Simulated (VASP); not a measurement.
## Vibrations of EuCd2P2 at several levels of theory

Aim: the vibrations of EuCd2P2 at the zone centre, at several levels of theory. The starting structure is a computed structure from the Materials Project. These runs hold a net moment, 7.0 μB a cell; experiment finds antiferromagnetic order in this phase at low temperature (arxiv:2203.12739), so these aren't the modes of its ground state.

Main program and level: VASP 6.6.1; Kohn-Sham DFT with plane waves and PAW; LDA, PBEsol and PBE.

**1. The starting structure**

It takes space group P-3m1 (No. 164, trigonal). Conventional cell: a = 4.340 Å, b = 4.340 Å, c = 7.133 Å, α = 90.00°, β = 90.00°, γ = 120.00°. Eu has 6 P at 3.06 Å nearest. Nearest to Cd lie 4 P at 2.64 to 2.79 Å. Nearest to P lie 4 Cd at 2.64 to 2.79 Å and 3 Eu at 3.06 Å. Farther neighbours are not listed.

**2. Modes with LDA**

LDA, the lowest rung, knows the local density alone. The cell comes from a relaxation at this level, not shown (106.21 Å³).

INCAR

```
SYSTEM = EuCd2P2
PREC = Accurate
ENCUT = 450
EDIFF = 1E-08
NELM = 150
ISMEAR = 1
SIGMA = 0.15
LREAL = .FALSE.
ALGO = Normal
GGA = CA
NBANDS = 39
ISPIN = 2
MAGMOM = 7 0 0 0 0
LASPH = .TRUE.
LMAXMIX = 6
AMIX = 0.2
BMIX = 1E-04
AMIX_MAG = 0.8
BMIX_MAG = 1E-04
LORBIT = 11
LWAVE = .FALSE.
LCHARG = .FALSE.
KPAR = 8
IBRION = 6
NFREE = 2
POTIM = 0.015
NSW = 1
ISIF = 2
```

POSCAR

```
EuCd2P2
1.0
    4.2389611760      0.0000000000      0.0000000000
   -2.1194805880      3.6710480640      0.0000000000
    0.0000000000      0.0000000000      6.8248969853
Eu Cd P
1 2 2
Direct
    0.0000000000      0.0000000000      0.0000000000
    0.3333333333      0.6666666667      0.6399956837
    0.6666666667      0.3333333333      0.3600043163
    0.3333333333      0.6666666667      0.2385928330
    0.6666666667      0.3333333333      0.7614071670
```

KPOINTS

```
Automatic mesh
0
Gamma
9 9 6
0 0 0
```

PAW data sets: Eu, Cd and P (PBE family, release 64).

Started as:

```sh
$ mpirun -np 8 vasp_std
```

Output:

```text
[banner, memory and clock lines left out]
running    8 mpi-ranks, on    1 nodes
 distrk:  each k-point on    1 cores,    8 groups
 distr:  one band on    1 cores,    1 groups

 POSCAR found type information on POSCAR EuCdP
 POSCAR found :  3 types and       5 ions
|                                                                             |
|           W    W    AA    RRRRR   N    N  II  N    N   GGGG   !!!           |
|           W    W   A  A   R    R  NN   N  II  NN   N  G    G  !!!           |
|           W    W  A    A  R    R  N N  N  II  N N  N  G       !!!           |
|           W WW W  AAAAAA  RRRRR   N  N N  II  N  N N  G  GGG   !            |
|           WW  WW  A    A  R   R   N   NN  II  N   NN  G    G                |
|           W    W  A    A  R    R  N    N  II  N    N   GGGG   !!!           |
|                                                                             |
|     For optimal performance we recommend to set                             |
|       NCORE = 2 up to number-of-cores-per-socket                            |
|     NCORE specifies how many cores store one orbital (NPAR=cpu/NCORE).      |
|     This setting can greatly improve the performance of VASP for DFT.       |
|     The default, NCORE=1 might be grossly inefficient on modern             |
|     multi-core architectures or massively parallel machines. Do your        |
|     Unfortunately you need to use the default for GW and RPA                |
|     calculations (for HF NCORE is supported but not extensively tested      |
|     yet).                                                                   |
|                                                                             |

|                                                                             |
|               ----> ADVICE to this user running VASP <----                  |
|                                                                             |
|     You enforced a specific xc type in the INCAR file but a different       |
|     [... a line on the potential file left out ...]
|     I HOPE YOU KNOW WHAT YOU ARE DOING!                                     |
|                                                                             |

 LDA part: xc-table for (Slater(with rela. corr.)+CA(PZ))
 , standard interpolation
 POSCAR, INCAR and KPOINTS ok, starting setup
 FFT: planning ... GRIDC
 FFT: planning ... GRID_SOFT
 FFT: planning ... GRID
 WAVECAR not read
 entering main loop
       N       E                     dE             d eps       ncg     rms          rms(c)
DAV:   1     0.325714111951E+03    0.32571E+03   -0.20177E+04 14466   0.430E+03
DAV:   2     0.968637593765E+01   -0.31603E+03   -0.28601E+03 14791   0.538E+02
DAV:   3    -0.265511961250E+02   -0.36238E+02   -0.35533E+02 14031   0.120E+02
DAV:   4    -0.298518204441E+02   -0.33006E+01   -0.32825E+01 18916   0.253E+01
DAV:   5    -0.300434994133E+02   -0.19168E+00   -0.19154E+00 15895   0.704E+00    0.370E+01
DAV:   6    -0.299429622271E+02    0.10054E+00   -0.37373E+00 16093   0.326E+01    0.223E+01
DAV:   7    -0.298868945874E+02    0.56068E-01   -0.17521E+00 14144   0.683E+00    0.141E+01
DAV:   8    -0.298409074454E+02    0.45987E-01   -0.33587E-01 15176   0.442E+00    0.792E+00
DAV:   9    -0.298473023978E+02   -0.63950E-02   -0.78145E-02 16557   0.294E+00    0.262E+00
DAV:  10    -0.298407555680E+02    0.65468E-02   -0.82013E-02 15926   0.336E+00    0.166E+00
DAV:  11    -0.298325951864E+02    0.81604E-02   -0.60528E-02 13991   0.308E+00    0.902E-01
DAV:  12    -0.298297135391E+02    0.28816E-02   -0.11518E-02 15295   0.102E+00    0.482E-01
DAV:  13    -0.298297999849E+02   -0.86446E-04   -0.13520E-03 13056   0.145E-01    0.366E-01
DAV:  14    -0.298296732275E+02    0.12676E-03   -0.48293E-04 17155   0.268E-01    0.229E-01
DAV:  15    -0.298296637866E+02    0.94409E-05   -0.11266E-04 17704   0.766E-02    0.109E-01
DAV:  16    -0.298296542674E+02    0.95192E-05   -0.64935E-05 15854   0.899E-02    0.349E-02
DAV:  17    -0.298296533446E+02    0.92279E-06   -0.69524E-06 14236   0.192E-02    0.261E-02
DAV:  18    -0.298296521052E+02    0.12393E-05   -0.27010E-06 15576   0.117E-02    0.252E-02
DAV:  19    -0.298296518371E+02    0.26816E-06   -0.12433E-06 13320   0.725E-03    0.111E-02
DAV:  20    -0.298296518573E+02   -0.20242E-07   -0.20001E-07 16993   0.271E-03    0.476E-03
DAV:  21    -0.298296518432E+02    0.14119E-07   -0.22904E-08  8800   0.137E-03    0.409E-03
DAV:  22    -0.298296518398E+02    0.34188E-08   -0.21100E-08  8877   0.129E-03
   1 F= -.29829652E+02 E0= -.29840536E+02  d E =0.326539E-01  mag=     7.0006
[... from here on, the cycles between the ionic steps are left out ...]
   2 F= -.29829187E+02 E0= -.29840074E+02  d E =0.326609E-01  mag=     7.0006
   3 F= -.29829187E+02 E0= -.29840074E+02  d E =0.326612E-01  mag=     7.0006
   4 F= -.29829009E+02 E0= -.29839890E+02  d E =0.326418E-01  mag=     7.0006
   5 F= -.29829009E+02 E0= -.29839890E+02  d E =0.326422E-01  mag=     7.0006
   6 F= -.29829048E+02 E0= -.29839933E+02  d E =0.326536E-01  mag=     7.0007
   7 F= -.29829048E+02 E0= -.29839932E+02  d E =0.326522E-01  mag=     7.0007
   8 F= -.29829182E+02 E0= -.29840030E+02  d E =0.325431E-01  mag=     7.0006
   9 F= -.29829140E+02 E0= -.29840058E+02  d E =0.327527E-01  mag=     7.0007
  10 F= -.29828903E+02 E0= -.29839788E+02  d E =0.326544E-01  mag=     7.0007
  11 F= -.29828903E+02 E0= -.29839788E+02  d E =0.326548E-01  mag=     7.0007
  12 F= -.29829078E+02 E0= -.29840169E+02  d E =0.332733E-01  mag=     7.0006
 Finite differences progress:
  Degree of freedom:   6/  6
  Displacement:        1/  2
  Total:              11/ 12
 bond charge predicted
       N       E                     dE             d eps       ncg     rms          rms(c)
DAV:   1    -0.298265638725E+02    0.25144E-02   -0.41502E-01  9884   0.183E+00    0.441E-01
DAV:   2    -0.298292109223E+02   -0.26470E-02   -0.30680E-02 14800   0.124E+00    0.327E-01
DAV:   3    -0.298291720972E+02    0.38825E-04   -0.10597E-03 15843   0.286E-01    0.247E-01
DAV:   4    -0.298291125126E+02    0.59585E-04   -0.25569E-04 16787   0.180E-01    0.191E-01
DAV:   5    -0.298290756531E+02    0.36860E-04   -0.35045E-04 14528   0.188E-01    0.920E-02
DAV:   6    -0.298290720534E+02    0.35998E-05   -0.73600E-05 14450   0.887E-02    0.509E-02
DAV:   7    -0.298290682543E+02    0.37991E-05   -0.70722E-06 15776   0.175E-02    0.172E-02
DAV:   8    -0.298290655004E+02    0.27538E-05   -0.72210E-06 15100   0.203E-02    0.102E-02
DAV:   9    -0.298290653610E+02    0.13948E-06   -0.19382E-06 14132   0.628E-03    0.591E-03
DAV:  10    -0.298290653345E+02    0.26462E-07   -0.15016E-07 16544   0.309E-03    0.410E-03
DAV:  11    -0.298290653225E+02    0.12014E-07   -0.42334E-08 12179   0.103E-03    0.316E-03
DAV:  12    -0.298290653183E+02    0.41491E-08   -0.17797E-08  8327   0.161E-03
  13 F= -.29829065E+02 E0= -.29839720E+02  d E =0.319645E-01  mag=     7.0007
 Finite differences progress:
  Degree of freedom:   6/  6
  Displacement:        2/  2
  Total:              12/ 12
```

Wall time 13 min (8 MPI ranks of Intel Xeon 6975P-C (Granite Rapids), shared host); peak memory 16 GiB; 1.7 h of CPU time.

The logs omit lines about the potential files and the build; timing stands in the text.

(Continued in part 2 of 3.)

[Lines on the potential files, build, host, timing and source positions are cut from VASP's logs without a mark.]

[Logs are printed without paths, hosts, clocks, repeated set-up lines and the standing remarks that a program may print on its own settings, such as how far it seeks lower states.]

[Hosts, paths, dates, database ids (printed as entryN), source tags and the programs' standing remarks are cut or masked in the printed files.]
